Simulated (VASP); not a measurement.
# ThGe (I4mm) in VASP: single point with PBEsol

Aim: the single point of ThGe with PBEsol.

Everything below comes from runs of VASP 6.6.1. Logs are shortened: lines on timing, memory, paths and dates and some standing lists are left out, and cuts for length are marked.

## (1) The cell of the first run

It takes space group I4mm (No. 107, tetragonal). Conventional cell: a = 4.252 Å, b = 4.252 Å, c = 6.434 Å, α = 90.00°, β = 90.00°, γ = 90.00°. Within 3.9 Å of Th (site symmetry 4mm) lie 6 Ge at 3.00 to 3.44 Å. Ge (site symmetry 4mm) has 6 Th at 3.00 to 3.44 Å within 3.9 Å.

## (2) Single point, PBEsol (atoms displaced along a vibrational mode, the cell strained)

Input file INCAR:

```
  PREC = Accurate
  ENCUT = 520
  EDIFF = 1E-6
  ISMEAR = 0
  SIGMA = 0.15
  LREAL = F
  LASPH = T
  NELM = 100
  ALGO = Normal
  ISIF = 2
  LWAVE = F
  LCHARG = F
  GGA = PS
  NBANDS = 20
```

Input file KPOINTS:

```
Automatic mesh
0
Gamma
  14 14 14
```

Input file POSCAR:

```
ThGe
1.0
    0.0000000000      3.0065623140      3.0065623140
    3.2170216760      0.0000000000      3.0065623140
    3.2170216760      3.0065623140      0.0000000000
Th Ge
1 1
Direct
    0.4919107492      0.5080892508      0.5080892508
    0.0258434690     -0.0258434690     -0.0258434690
```

Potentials or basis: VASP PAW PBE potentials, release 64 (Th, Ge_d).

Run with:

```bash
cat potpaw_PBE.64/Th/POTCAR potpaw_PBE.64/Ge_d/POTCAR > POTCAR
mpirun -np 1 vasp_std > vasp.out
```

OUTCAR:

```text
PREC = Accurate
   ENCUT = 520
   EDIFF = 1E-6
   ISMEAR = 0
   LREAL = F
   LASPH = T
   NELM = 100
   ISIF = 2
   GGA = PS

 ion  position               nearest neighbor table
   1  0.492  0.508  0.508-   2 3.00   2 3.01   2 3.01   2 3.01   2 3.01
   2  0.026  0.974  0.974-   1 3.00   1 3.01   1 3.01   1 3.01   1 3.01

  LATTYP: Found a body centered tetragonal cell.
 ALAT       =     4.2519212006
 C/A-ratio  =     1.5132085117

  Lattice vectors:

 A1 = (   3.2170216760,   0.0000000000,   3.0065623140)
 A2 = (   3.2170216760,   0.0000000000,  -3.0065623140)
 A3 = (  -3.2170216760,   3.0065623140,   0.0000000000)

Analysis of symmetry for initial positions (statically):
=====================================================================
 Subroutine PRICEL returns:
 Original cell was already a primitive cell.

 Routine SETGRP: Setting up the symmetry group for a
 body centered tetragonal supercell.

 Subroutine GETGRP returns: Found  8 space group operations
 (whereof  8 operations were pure point group operations)
 out of a pool of 16 trial point group operations.

The static configuration has the point symmetry C_4v.

Analysis of symmetry for dynamics (positions and initial velocities):
=====================================================================
 Subroutine PRICEL returns:
 Original cell was already a primitive cell.

 Routine SETGRP: Setting up the symmetry group for a
 body centered tetragonal supercell.

 Subroutine GETGRP returns: Found  8 space group operations
 (whereof  8 operations were pure point group operations)
 out of a pool of 16 trial point group operations.

The dynamic configuration has the point symmetry C_4v.

 Subroutine INISYM returns: Found  8 space group operations
 (whereof  8 operations are pure point group operations),
 and found     1 'primitive' translations

----------------------------------------------------------------------------------------

                                     Primitive cell

  volume of cell :      58.1600

  direct lattice vectors                    reciprocal lattice vectors
     0.000000000  3.006562314  3.006562314    -0.155423261  0.166302889  0.166302889
     3.217021676  0.000000000  3.006562314     0.155423261 -0.166302889  0.166302889
     3.217021676  3.006562314  0.000000000     0.155423261  0.166302889 -0.166302889

  length of vectors
     4.251921201  4.403253957  4.403253957     0.281903693  0.281903693  0.281903693

  position of ions in fractional coordinates (direct lattice)
     0.491910749  0.508089251  0.508089251
     0.025843469  0.974156531  0.974156531

  ion indices of the primitive-cell ions
   primitive index   ion index
                 1           1
                 2           2

----------------------------------------------------------------------------------------

 KPOINTS: Automatic mesh

Automatic generation of k-mesh.
 Grid dimensions read from file:
 generate k-points for:   14   14   14

 Generating k-lattice:

  Cartesian coordinates                     Fractional coordinates (reciprocal lattice)
    -0.011101662  0.011878778  0.011878778     0.071428571 -0.000000000 -0.000000000
     0.011101662 -0.011878778  0.011878778     0.000000000  0.071428571  0.000000000
     0.011101662  0.011878778 -0.011878778     0.000000000  0.000000000  0.071428571

  Length of vectors
     0.020135978  0.020135978  0.020135978

  Shift w.r.t. Gamma in fractional coordinates (k-lattice)
     0.000000000  0.000000000  0.000000000

 Subroutine IBZKPT returns following result:
 ===========================================

 Found    244 irreducible k-points:

 Following reciprocal coordinates:
            Coordinates               Weight
  0.000000  0.000000  0.000000      1.000000
  0.071429 -0.000000 -0.000000      8.000000
  0.142857  0.000000  0.000000      8.000000
  0.214286 -0.000000 -0.000000      8.000000
  0.285714 -0.000000 -0.000000      8.000000
  0.357143  0.000000  0.000000      8.000000
[... 16 lines left out ...]
  0.214286  0.142857  0.000000     16.000000
  0.285714  0.142857 -0.000000     16.000000
 [... further k-points ...]
   k-points           NKPTS =    244   k-points in BZ     NKDIM =    244   number of bands    NBANDS=     20
   number of dos      NEDOS =    301   number of ions     NIONS =      2
   total plane-waves  NPLWV =  41472
   dimension x,y,z NGX =    32 NGY =   36 NGZ =   36
   dimension x,y,z NGXF=    64 NGYF=   72 NGZF=   72
   ions per type =               1   1
   NGX,Y,Z   is equivalent  to a cutoff of  12.51, 13.59, 13.59 a.u.
   NGXF,Y,Z  is equivalent  to a cutoff of  25.02, 27.18, 27.18 a.u.
 SYSTEM =  unknown system
   PREC   = accura    normal or accurate (medium, high low for compatibility)
   ISTART =      0    job   : 0-new  1-cont  2-samecut
   ICHARG =      2    charge: 1-file 2-atom 10-const
   ISPIN  =      1    spin polarized calculation?
   LNONCOLLINEAR =      F non collinear calculations
   LSORBIT =      F    spin-orbit coupling
   LASPH  =      T    aspherical Exc in radial PAW
   ENCUT  =  520.0 eV  38.22 Ry    6.18 a.u.   7.91  8.19  8.19*2*pi/ulx,y,z
   NELM   =    100;   NELMIN=  2; NELMDL= -5     # of ELM steps
   EDIFF  = 0.1E-05   stopping-criterion for ELM
   LREAL  =      F    real-space projection
   EDIFFG = 0.1E-04   stopping-criterion for IOM
   NSW    =      0    number of steps for IOM
   IBRION =     -1    ionic relax: 0-MD 1-quasi-New 2-CG
   NFREE  =      0    steps in history (QN), initial steepest desc. (CG)
   ISIF   =      2    stress and relaxation
   ISYM   =      2    0-nonsym 1-usesym 2-fastsym
   POTIM  = 0.5000    time-step for ionic-motion
   TEBEG  =    0.0;   TEEND  =   0.0 temperature during run
   PSTRESS=    0.0 pullay stress
   NELECT =      26.0000    total number of electrons
   NUPDOWN=      -1.0000    fix difference up-down
   EMIN   =  10.00;   EMAX   =-10.00  energy-range for DOS
   EFERMI =   0.00;   METHOD = LEGACY
   ISMEAR =     0;   SIGMA  =   0.15  broadening in eV -4-tet -1-fermi 0-gaus
   EFERMI_NEDOS =   21; number of points for ismear=-14 and -15
   IALGO  =     38    algorithm
   IMIX   =      4    mixing-type and parameters
     AMIX     =   0.40;   BMIX     =  1.00
     AMIX_MAG =   1.60;   BMIX_MAG =  1.00
  volume/ion in A,a.u.               =      29.08       196.24
  Fermi-wavevector in a.u.,A,eV,Ry     =   1.251770  2.365502 21.319346  1.566928
  Thomas-Fermi vector in A             =   2.385702
   LORBIT       =      0    0 simple, 1 ext, 2 COOP (PROOUT), +10 PAW based schemes
   GGA     = PS    functional components
   LHFCALC =     F    Hartree Fock is set to
   AEXX    =    0.0000 exact exchange contribution
   IVDW    =     0    specifies the selected vdW correction
   LEPSILON=     F    determine dielectric tensor
   LRPA    =     F    only Hartree local field effects (RPA)
 non-spin polarized calculation
 Gauss-broadening in eV      SIGMA  =   0.15
  energy-cutoff  :      520.00
  volume of cell :       58.16
 maximum number of plane-waves:      1584
   NGX = 15   NGY = 17   NGZ = 17

 number of electron      26.0000005 magnetization

 Free energy of the ion-electron system (eV)
  ---------------------------------------------------
  ext. energy  EPLUGINS =         0.00000000
  ---------------------------------------------------
  free energy    TOTEN  =       -14.40572982 eV

  energy without entropy =      -14.40136210  energy(sigma->0) =      -14.40354596

 E-fermi :   5.5523     XC(G=0): -10.4282

 val. band max:        5.5230419944   @ k =   0.0000   0.0714   0.0714
 cond. band min:       5.5607610658   @ k =   0.0000   0.0000   0.0000
 fundamental gap:      0.0377190714
 Fermi energy:         5.5522892849

 k-point     1 :       0.0000    0.0000    0.0000
  band No.  band energies     occupation
      1     -34.1496      2.00000
      2     -17.7250      2.00000
      3     -17.7238      2.00000
      4     -17.6967      2.00000
      5     -17.6967      2.00000
      6     -17.6942      2.00000
[... 12 lines left out ...]
     19       7.7533      0.00000
     20       8.1649      0.00000

 k-point     2 :       0.0714   -0.0000   -0.0000
  band No.  band energies     occupation
      1     -34.1486      2.00000
      2     -17.7256      2.00000
      3     -17.7241      2.00000
      4     -17.6966      2.00000
      5     -17.6965      2.00000
      6     -17.6941      2.00000
[... 12 lines left out ...]
     19       7.7949      0.00000
     20       8.2158      0.00000

 k-point     3 :       0.1429    0.0000    0.0000
  band No.  band energies     occupation
      1     -34.1460      2.00000
      2     -17.7273      2.00000
      3     -17.7249      2.00000
      4     -17.6966      2.00000
      5     -17.6963      2.00000
      6     -17.6939      2.00000
[... 12 lines left out ...]
     19       7.8646      0.00000
     20       8.1980      0.00000

 k-point     4 :       0.2143   -0.0000   -0.0000
  band No.  band energies     occupation
      1     -34.1423      2.00000
      2     -17.7299      2.00000
      3     -17.7260      2.00000
      4     -17.6966      2.00000
      5     -17.6959      2.00000
      6     -17.6935      2.00000
[... 12 lines left out ...]
     19       7.9165      0.00000
     20       8.2025      0.00000

 k-point     5 :       0.2857   -0.0000   -0.0000
  band No.  band energies     occupation
      1     -34.1381      2.00000
      2     -17.7328      2.00000
      3     -17.7273      2.00000
      4     -17.6966      2.00000
      5     -17.6954      2.00000
      6     -17.6930      2.00000
[... 12 lines left out ...]
     19       7.9516      0.00000
     20       8.2090      0.00000

 k-point     6 :       0.3571    0.0000    0.0000
  band No.  band energies     occupation
      1     -34.1343      2.00000
      2     -17.7353      2.00000
      3     -17.7285      2.00000
      4     -17.6967      2.00000
      5     -17.6950      2.00000
      6     -17.6925      2.00000
[... 12 lines left out ...]
     19       8.0415      0.00000
     20       8.2147      0.00000

 k-point     7 :       0.4286   -0.0000   -0.0000
  band No.  band energies     occupation
      1     -34.1317      2.00000
      2     -17.7371      2.00000
      3     -17.7293      2.00000
      4     -17.6967      2.00000
      5     -17.6947      2.00000
      6     -17.6921      2.00000
[... 12 lines left out ...]
     19       8.0929      0.00000
     20       8.2186      0.00000
[... 277 lines left out ...]
 k-point    20 :      -0.1429    0.0714    0.0000
  band No.  band energies     occupation
      1     -34.1444      2.00000
      2     -17.7283      2.00000
      3     -17.7247      2.00000
      4     -17.6965      2.00000
      5     -17.6960      2.00000
      6     -17.6938      2.00000
[... 12 lines left out ...]
     19       7.8415      0.00000
     20       8.2020      0.00000

 k-point    21 :      -0.0714    0.0714    0.0000
  band No.  band energies     occupation
      1     -34.1473      2.00000
      2     -17.7264      2.00000
      3     -17.7242      2.00000
      4     -17.6966      2.00000
      5     -17.6964      2.00000
      6     -17.6941      2.00000
[... 12 lines left out ...]
     19       7.8024      0.00000
     20       8.2080      0.00000

 k-point    22 :       0.1429    0.1429    0.0000
  band No.  band energies     occupation
      1     -34.1444      2.00000
      2     -17.7299      2.00000
      3     -17.7237      2.00000
      4     -17.6970      2.00000
      5     -17.6961      2.00000
      6     -17.6934      2.00000
[... 12 lines left out ...]
     19       7.8409      0.00000
     20       8.2587      0.00000

 k-point    23 :       0.2143    0.1429    0.0000
  band No.  band energies     occupation
      1     -34.1415      2.00000
      2     -17.7316      2.00000
      3     -17.7239      2.00000
      4     -17.6971      2.00000
      5     -17.6958      2.00000
      6     -17.6930      2.00000
[... 12 lines left out ...]
     19       7.8584      0.00000
     20       8.2440      0.00000

 k-point    24 :       0.2857    0.1429   -0.0000
  band No.  band energies     occupation
      1     -34.1377      2.00000
      2     -17.7330      2.00000
      3     -17.7247      2.00000
      4     -17.6971      2.00000
      5     -17.6954      2.00000
      6     -17.6924      2.00000
[... 12 lines left out ...]
     19       7.9151      0.00000
     20       8.2308      0.00000

 [... further k-points ...]
[... 5 lines left out ...]
  --------------------------------------------------------------------------------------
  -------------------------------------------------------------------------------------
  Total       -3.0178000     -0.8042614     -0.8042614      0.0000000      0.0000000     -0.0000000
  in kB      -83.1336083    -22.1555940    -22.1555940      0.0000000      0.0000000     -0.0000000
  external PRESSURE =     -42.4815988 kB  Pullay stress =       0.0000000 kB

 VOLUME and BASIS-vectors are now :
 -----------------------------------------------------------------------------
  energy-cutoff  :      520.00
  volume of cell :       58.16
      direct lattice vectors                 reciprocal lattice vectors
     0.000000000  3.006562314  3.006562314    -0.155423261  0.166302889  0.166302889
     3.217021676  0.000000000  3.006562314     0.155423261 -0.166302889  0.166302889
     3.217021676  3.006562314  0.000000000     0.155423261  0.166302889 -0.166302889

 POSITION                                       TOTAL-FORCE (eV/Angst)
 -----------------------------------------------------------------------------------
      3.26907      3.00656      3.00656        -0.423963      0.000000      0.000000
      6.26777      3.00656      3.00656         0.423963      0.000000      0.000000
 -----------------------------------------------------------------------------------
    total drift:                               -0.000174     -0.000004     -0.000004

  FREE ENERGIE OF THE ION-ELECTRON SYSTEM (eV)
  ---------------------------------------------------
  free  energy   TOTEN  =       -14.4057298212 eV

  energy  without entropy=      -14.4013620998  energy(sigma->0) =      -14.40354596
```

Wall time 4 min (1 thread of Intel Xeon Platinum 8488C (Sapphire Rapids), shared host); peak memory 0.46 GiB.

Results:

```
Free energy            : -14.4057 eV
Pressure               : -4.2 GPa
Largest force          : 0.424 eV/Å
Band gap on the k mesh : zero (bands 13 and 14 overlap by 0.23 eV)
```

Forces on the atoms (eV/Å):
```
Th  -0.424  0.000  0.000
Ge   0.424  0.000  0.000
```

Stress tensor (GPa, compression positive):
```
-8.31  0.00  0.00
 0.00 -2.22  0.00
 0.00  0.00 -2.22
```

Caveat: the cell differs from its parent crystal (atoms displaced along a vibrational mode, the cell strained); the stress differs along the axes, from -8 to -2 GPa; the PAW data sets were made with another functional, which shifts forces and pressure a little; spin-orbit coupling is left out, which moves the levels of the heavy elements.

The gap in the log of VASP goes by the Fermi energy; the results here count the filled bands.